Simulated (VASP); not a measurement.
# Al36CN34 (a cell with a defect) in VASP: a series of runs, part 2 of 2

VASP 6.6.1. The steps go on from the part before.

## Step 3: Single point, PBE

INCAR reads:

```
SYSTEM = Al36CN34
PREC = Accurate
ENCUT = 520
EDIFF = 1E-7
ISMEAR = 0
SIGMA = 0.01
LREAL = Auto
LASPH = .True.
NELM = 100
ALGO = Normal
ISIF = 2
LWAVE = .False.
LCHARG = .False.
GGA = PE
NBANDS = 182
NELECT = 280.0
```

KPOINTS reads:

```
Automatic mesh
0
Gamma
  1 1 1
  0.25 0.25 0.25
```

POSCAR reads:

```
Al36CN34
1.0
    9.3892708700      0.0000000883      0.0000000000
   -4.6946355115      8.1313470508      0.0000000000
    0.0000000000      0.0000000000     10.0348065900
Al N C
36 34 1
Direct
    0.1830454857      0.0931733742      0.2658052349
    0.1097512169      0.2257822526      0.5017708424
    0.2105602256      0.1052763597      0.7453706091
    0.1120852144      0.2247003879      0.9978429846
    0.2234844140      0.4480625244      0.2507936916
    0.1107542023      0.5555050580      0.5005339835
    0.2216492531      0.4459475169      0.7501041517
    0.1114031987      0.5567590599      0.9992445697
    0.2216752586      0.7773747379      0.2513090990
    0.1073223558      0.8821002181      0.5026009730
    0.2212548235      0.7765100226      0.7510720293
    0.1118840380      0.8900801951      0.9977918205
    0.5762526860      0.0935745060      0.2660731402
    0.4419612143      0.2176976754      0.5056387800
    0.5608998577      0.1054181727      0.7453922963
    0.4452303495      0.2245734967      0.9298998566
    0.5759640892      0.4854172463      0.2595494658
    0.4400043958      0.5551010887      0.4991745212
    0.5604755480      0.4547344871      0.7385225529
    0.4442404185      0.5574305815      0.9952689256
    0.5556972907      0.7792055645      0.2486167788
    0.4406343417      0.8822460862      0.5027192467
    0.5561979286      0.7784192649      0.7501729788
    0.4440763036      0.8901580922      0.9978042797
    0.8895972309      0.1130964006      0.2493434921
    0.7823844868      0.2258428961      0.5018681900
    0.8885873038      0.1109864595      0.7505549215
    0.7786296848      0.2246815346      0.9978675784
    0.8908617460      0.4481509795      0.2507780655
    0.7809711733      0.5549925826      0.4991913107
    0.8905117480      0.4459744429      0.7501448523
    0.7792092635      0.5574662577      0.9951952938
    0.8893437894      0.7790929564      0.2485107754
    0.7767546495      0.8876380429      0.4989950269
    0.8881938246      0.7784140212      0.7501463814
    0.7781554498      0.8904735943      0.9983030588
    0.2185030604      0.1067869246      0.4460271502
    0.1138943727      0.2251021984      0.1897521352
    0.2191737089      0.1111945300      0.9385505473
    0.1098260698      0.2234078746      0.6900795678
    0.2187711820      0.4447648174      0.4394024235
    0.1120116803      0.5572756214      0.1896129112
    0.2218594860      0.4454519220      0.9402270137
    0.1113242505      0.5560244909      0.6905712465
    0.2213615727      0.7773280386      0.4403367090
    0.1146279859      0.8923946031      0.1894868772
    0.2224653412      0.7795206936      0.9412118339
    0.1094423615      0.8860837081      0.6907505134
    0.5540271090      0.1068474972      0.4464451339
    0.5575823664      0.1113073940      0.9385264818
    0.4427328976      0.2188528086      0.7064823762
    0.4441425441      0.5587059446      0.1852809901
    0.5578675996      0.4501379246      0.9350124842
    0.4426286587      0.5583209073      0.6898606410
    0.5544062669      0.7789954164      0.4378502642
    0.4440331624      0.8925730476      0.1894540996
    0.5559868281      0.7805016477      0.9404106590
    0.4430595051      0.8861276112      0.6908071832
    0.8884156568      0.1111526583      0.4385629119
    0.7778973106      0.2252399044      0.1898927768
    0.8893501031      0.1131814904      0.9414290406
    0.7803217672      0.2234968898      0.6901442807
    0.8915298732      0.4447989507      0.4394439263
    0.7813111603      0.5588611507      0.1851453341
    0.8890792620      0.4454526121      0.9402606196
    0.7823982058      0.5584009574      0.6899145616
    0.8897415609      0.7788183365      0.4377136649
    0.7788160300      0.8911307169      0.1898472850
    0.8899041698      0.7805108027      0.9402873923
    0.7779786618      0.8894772140      0.6897339933
    0.5513996457      0.4375248816      0.4421101447
```

Potentials or basis: VASP PAW PBE potentials, release 64 (Al, N, C).

On the command line:

```console
$ cat potpaw_PBE.64/Al/POTCAR potpaw_PBE.64/N/POTCAR potpaw_PBE.64/C/POTCAR > POTCAR
$ mpirun -np 1 vasp_std > vasp.out
```

OUTCAR:

```text
SYSTEM = Al36CN34
   PREC = Accurate
   ENCUT = 520
   EDIFF = 1E-7
   ISMEAR = 0
   LREAL = Auto
   LASPH = .True.
   NELM = 100
   ISIF = 2
   GGA = PE
   NELECT = 280.0

 ion  position               nearest neighbor table
   1  0.183  0.093  0.266-  46 1.83  38 1.83  37 1.83  25 2.86  33 2.86   2 2.91  10 2.94   5 3.16
                             9 3.17   4 3.17  12 3.17  14 3.20
   2  0.110  0.226  0.502-  41 1.89  40 1.89  59 1.91  37 1.94   1 2.91   3 3.04   7 3.07  26 3.07
                            27 3.08   6 3.09  18 3.10   5 3.10  25 3.10  34 3.15  14 3.16  10 3.22
   3  0.211  0.105  0.745-  40 1.87  48 1.87  51 1.93  39 1.94  16 2.66   2 3.04  10 3.04  35 3.05
                            27 3.05  14 3.05  12 3.08   4 3.09  11 3.14   7 3.15  19 3.28  15 3.29
   4  0.112  0.225  0.998-  43 1.89  39 1.89  61 1.90  38 1.93   7 3.07  27 3.08   3 3.09  25 3.11
                             8 3.12   5 3.12  20 3.12  28 3.13  36 3.14  12 3.14   1 3.17  16 3.20
   5  0.223  0.448  0.251-  41 1.89  42 1.90  52 1.91  38 1.91  18 3.05   6 3.08   8 3.10   2 3.10
                             9 3.10  21 3.11   4 3.12  29 3.12  20 3.13  25 3.14  17 3.15   1 3.16
   6  0.111  0.556  0.501-  41 1.88  63 1.89  45 1.90  44 1.91  29 3.08  31 3.08   7 3.08   5 3.08
                            22 3.08  10 3.08   9 3.08  26 3.09  11 3.09   2 3.09  18 3.09  30 3.09
   7  0.222  0.446  0.750-  44 1.89  54 1.90  40 1.91  43 1.91  20 3.05   2 3.07   4 3.07   8 3.08
                             6 3.08  18 3.08  11 3.11  31 3.11  23 3.13  27 3.14  19 3.14   3 3.15
   8  0.111  0.557  0.999-  43 1.90  65 1.90  47 1.90  42 1.91  11 3.07  31 3.08   7 3.08  29 3.10
                             5 3.10   9 3.10   4 3.12  28 3.12  20 3.12  32 3.12  24 3.13  12 3.13
   9  0.222  0.777  0.251-  42 1.89  45 1.90  46 1.91  56 1.91   6 3.08  10 3.09  22 3.09  29 3.10
                             5 3.10   8 3.10  24 3.12  12 3.12  21 3.13  33 3.13   1 3.17  13 3.17
  10  0.107  0.882  0.503-  67 1.89  45 1.89  48 1.89  37 1.91   1 2.94   3 3.04  35 3.06  11 3.07
                            30 3.07   6 3.08   9 3.09  33 3.11  22 3.13  34 3.13  14 3.15   2 3.22
  11  0.221  0.777  0.751-  44 1.89  48 1.90  58 1.90  47 1.91  22 3.07   8 3.07  10 3.07  24 3.07
                            12 3.07   6 3.09  31 3.10   7 3.11  23 3.14  35 3.14   3 3.14  15 3.14
  12  0.112  0.890  0.998-  47 1.89  39 1.89  69 1.90  46 1.92  11 3.07  35 3.08   3 3.08  33 3.10
                            24 3.12   9 3.12  32 3.12   8 3.13  36 3.14   4 3.14   1 3.17  16 3.21
  13  0.576  0.094  0.266-  56 1.83  60 1.83  49 1.83  25 2.86  21 2.87  26 2.91  22 2.94  29 3.16
                            28 3.17   9 3.17  24 3.17  14 3.19
[... 380 lines left out ...]
  ext. energy  EPLUGINS =         0.00000000
  ---------------------------------------------------
  free energy    TOTEN  =      -535.97096618 eV

  energy without entropy =     -535.97096618  energy(sigma->0) =     -535.97096618

 E-fermi :   6.3163     XC(G=0): -10.7181

 val. band max:        6.2339003030   @ k =  -0.2500   0.5000   0.2500
 cond. band min:       7.8189055928   @ k =   0.2500   0.5000   0.2500
 fundamental gap:      1.5850052897
 Fermi energy:         6.3162625043

 k-point     1 :       0.2500    0.2500    0.2500
  band No.  band energies     occupation
      1      -8.9264      2.00000
      2      -8.6683      2.00000
      3      -8.6171      2.00000
      4      -8.4170      2.00000
      5      -8.2204      2.00000
      6      -8.1565      2.00000
[... 919 lines left out ...]
    151      11.6462      0.00000
    152      11.7405      0.00000
 [bands above 152 left out]

------------------------ aborting loop because EDIFF is reached ----------------------------------------

  FORCE on cell =-STRESS in cart. coord.  units (eV):
  Direction    XX          YY          ZZ          XY          YZ          ZX
  --------------------------------------------------------------------------------------
  -------------------------------------------------------------------------------------
  Total       -7.1507666     -6.9194771    -10.1320305     -0.8296339     -2.5710515      0.0278279
  in kB      -14.9540838    -14.4703983    -21.1886700     -1.7349768     -5.3767269      0.0581952
  external PRESSURE =     -16.8710507 kB  Pullay stress =       0.0000000 kB

 VOLUME and BASIS-vectors are now :
 -----------------------------------------------------------------------------
  energy-cutoff  :      520.00
  volume of cell :      766.13
      direct lattice vectors                 reciprocal lattice vectors
     9.389270870  0.000000088  0.000000000     0.106504542  0.061490427  0.000000000
    -4.694635511  8.131347051  0.000000000    -0.000000001  0.122980853  0.000000000
     0.000000000  0.000000000 10.034806590     0.000000000  0.000000000  0.099653141

 POSITION                                       TOTAL-FORCE (eV/Angst)
 -----------------------------------------------------------------------------------
      1.28125      0.75763      2.66730         0.009405      0.002351      0.015859
     -0.02948      1.83591      5.03517        -0.022386      0.008007      0.003829
      1.48277      0.85604      7.47965         0.031683     -0.013638     -0.000731
     -0.00249      1.82712     10.01316        -0.030629      0.009062     -0.000263
     -0.00513      3.64335      2.51667         0.027335     -0.004390      0.004017
     -1.56799      4.51700      5.02276        -0.023310      0.010044      0.004193
[... 63 lines left out ...]
      3.12888      7.23265      6.92135        -0.038874      0.014139     -0.002982
      3.12322      3.55767      4.43649         0.055882     -0.024043     -0.013625
 -----------------------------------------------------------------------------------
    total drift:                                0.000377     -0.000347      0.023900

  FREE ENERGIE OF THE ION-ELECTRON SYSTEM (eV)
  ---------------------------------------------------
  free  energy   TOTEN  =      -535.9709661763 eV

  energy  without entropy=     -535.9709661763  energy(sigma->0) =     -535.97096618
```

OSZICAR:

```text
N       E                     dE             d eps       ncg     rms          rms(c)
DAV:   1     0.123167363779E+04    0.12317E+04   -0.12980E+05  2184   0.139E+03
DAV:   2    -0.480702732896E+03   -0.17124E+04   -0.16492E+04  2756   0.278E+02
DAV:   3    -0.617951596137E+03   -0.13725E+03   -0.13627E+03  2560   0.831E+01
[... 12 lines left out ...]
DAV:  16    -0.535970965691E+03   -0.57031E-05   -0.48990E-05  2480   0.161E-02    0.749E-03
DAV:  17    -0.535970965630E+03    0.60336E-07   -0.32417E-06  2624   0.530E-03    0.472E-03
DAV:  18    -0.535970966456E+03   -0.82543E-06   -0.32450E-06  2352   0.399E-03    0.356E-03
DAV:  19    -0.535970966167E+03    0.28838E-06   -0.64687E-07  2416   0.202E-03    0.154E-03
DAV:  20    -0.535970966176E+03   -0.88239E-08   -0.24056E-07  1536   0.131E-03
   1 F= -.53597097E+03 E0= -.53597097E+03  d E =-.327125E-32
```

Run time: 71 min. Hardware: 1 thread of Intel Xeon 8259CL, shared host; peak memory 1.1 GiB.

Results:

```yaml
Free_energy: -535.9710 eV
Largest_force: 0.071 eV/Å
```

Forces in eV/Å, atoms in the order of the input:
```
Al   0.009  0.002  0.016
Al  -0.022  0.008  0.004
Al   0.032 -0.014 -0.001
Al  -0.031  0.009  0.000
Al   0.027 -0.004  0.004
Al  -0.023  0.010  0.004
Al   0.026 -0.016 -0.006
Al  -0.028  0.013  0.004
Al   0.015 -0.004  0.007
Al  -0.027  0.022  0.008
Al   0.019 -0.012 -0.007
Al  -0.028  0.012  0.001
Al   0.023 -0.017 -0.007
Al  -0.045  0.010  0.014
Al   0.027 -0.017 -0.008
Al  -0.035  0.021 -0.014
Al   0.003 -0.006  0.012
Al  -0.049  0.021  0.005
Al   0.028 -0.023  0.010
Al  -0.024  0.017  0.009
Al   0.022 -0.011 -0.002
Al  -0.025  0.001  0.008
Al   0.028 -0.015 -0.001
Al  -0.021  0.016  0.000
Al   0.022 -0.012 -0.002
Al  -0.027  0.014  0.007
Al   0.021 -0.009  0.000
Al  -0.026  0.015 -0.002
Al   0.023  0.006  0.012
Al  -0.013  0.021  0.010
Al   0.020 -0.013 -0.003
Al  -0.024  0.017 -0.004
Al   0.020  0.002  0.014
Al  -0.024  0.009  0.008
Al   0.024 -0.009 -0.003
Al  -0.022  0.009 -0.004
N    0.033 -0.014  0.033
N   -0.047  0.013 -0.007
N    0.032 -0.015 -0.004
N   -0.044  0.021  0.004
N    0.037 -0.018 -0.002
N   -0.041  0.009 -0.006
N    0.046 -0.013 -0.004
N   -0.034  0.016  0.002
N    0.040 -0.009 -0.006
N   -0.007 -0.021 -0.022
N    0.039 -0.015  0.005
N   -0.026  0.022 -0.008
N    0.031 -0.003 -0.024
N    0.058 -0.030  0.028
N   -0.040  0.038 -0.019
N   -0.047  0.015 -0.027
N    0.029 -0.023  0.003
N   -0.046  0.024  0.008
N    0.046 -0.018 -0.010
N   -0.018  0.007  0.008
N    0.044 -0.013 -0.004
N   -0.034  0.023  0.002
N    0.033 -0.004 -0.007
N   -0.042 -0.014 -0.010
N    0.037 -0.009 -0.007
N   -0.036  0.009  0.005
N    0.036 -0.019 -0.011
N   -0.019 -0.013 -0.009
N    0.044 -0.014 -0.004
N   -0.040  0.005 -0.004
N    0.043 -0.010  0.008
N   -0.046  0.023 -0.001
N    0.029 -0.013  0.011
N   -0.039  0.014 -0.003
C    0.056 -0.024 -0.014
```

Caveat: the k points lie up to 0.77 Å⁻¹ apart; the cell carries a net charge on a neutralising background, which shifts energy and pressure; the cell is charged against a uniform background, so pressure and absolute levels hang on convention.
